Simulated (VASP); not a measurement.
A run of VASP 6.6.1:

The input INCAR:

```
SYSTEM = PH6NO2
PREC = Accurate
ENCUT = 520
EDIFF = 1E-6
ISMEAR = -1
SIGMA = 0.05
LREAL = Auto
LASPH = .TRUE.
NELM = 100
ALGO = Fast
ISIF = 2
LWAVE = .FALSE.
LCHARG = .TRUE.
GGA = PE
IVDW = 12
LELF = .TRUE.
LVHAR = .TRUE.
NBANDS = 82
```

File KPOINTS:

```
regular mesh
0
G
  2 2 2
  0 0 0
```

POSCAR

```
PH6NO2
1.0
    3.7409000000     -5.7681500000      0.0000000000
    3.7409000000      5.7681500000      0.0000000000
    0.0000000000      0.0000000000      7.8832000000
H P N O
24 4 4 8
Direct
    0.9378209014      0.4118810420      0.1552288411
    0.6101282739      0.1632952338      0.2205195860
    0.3845421630      0.8194996451      0.3568474731
    0.0695676988      0.5847935511      0.3960574386
    0.4230018251      0.3134519694      0.2984067384
    0.2298281507      0.3350091879      0.3374644814
    0.3747938362      0.4108192516      0.1513091131
    0.2479161121      0.0584272812      0.1398924295
    0.5846721714      0.7061669315      0.1312411204
    0.8652760372      0.8214838334      0.0972320885
    0.7747186002      0.6633310670      0.2772858738
    0.7829092753      0.8776536908      0.2438349909
    0.8391054565      0.2745570311      0.6580576416
    0.5823666075      0.0114209837      0.5828343820
    0.4096955476      0.9265337020      0.8483230160
    0.0498943094      0.6136625887      0.8530038563
    0.3502124506      0.2435751406      0.7937766389
    0.0793143234      0.1786182597      0.8333291049
    0.2675230095      0.4596816739      0.6623071849
    0.1447759342      0.1012611157      0.6390805764
    0.5831103402      0.7289803332      0.7603511264
    0.8489632997      0.6975629373      0.6892378729
    0.7036457395      0.5627340087      0.8962223463
    0.8053850496      0.9625584934      0.7926476558
    0.7522529061      0.2641067934      0.0682210270
    0.2485812473      0.7374381598      0.4919448955
    0.7429657728      0.1864095112      0.4970189771
    0.2463324621      0.7744914038      0.9666379135
    0.3067107041      0.2386126138      0.2392683174
    0.7427563135      0.7384915146      0.2146082809
    0.1883629859      0.2549527937      0.7486807388
    0.7431305662      0.7793640206      0.7790237467
    0.6668759237      0.3617000874      0.4298127664
    0.8725032271      0.1281917928      0.3642683174
    0.3425415974      0.6441460980      0.0613963873
    0.1389800584      0.9137345290      0.0399203369
    0.6515660529      0.4011218030      0.9585701238
    0.8236982534      0.1235604276      0.9632129085
    0.3552178437      0.5950347694      0.5770118734
    0.1875465830      0.8997853424      0.5875025370
```

Potentials or basis: VASP PAW PBE potentials, release 64 (H, P, N, O).

Run with:

```bash
$ cat potpaw_PBE.64/H/POTCAR potpaw_PBE.64/P/POTCAR potpaw_PBE.64/N/POTCAR potpaw_PBE.64/O/POTCAR > POTCAR
$ mpirun -np 1 vasp_std > vasp.out
```

Hardware: 1 thread of AMD EPYC 9R45 96-Core Processor (Zen 5), with other jobs on the host.

Q: Estimate the wall time of this run.

A: Run time: 4.7 min on 1 thread of AMD EPYC 9R45 96-Core Processor (Zen 5), with other jobs on the host, peak memory 0.46 GiB. Counts: scf iterations 16, k points 8.
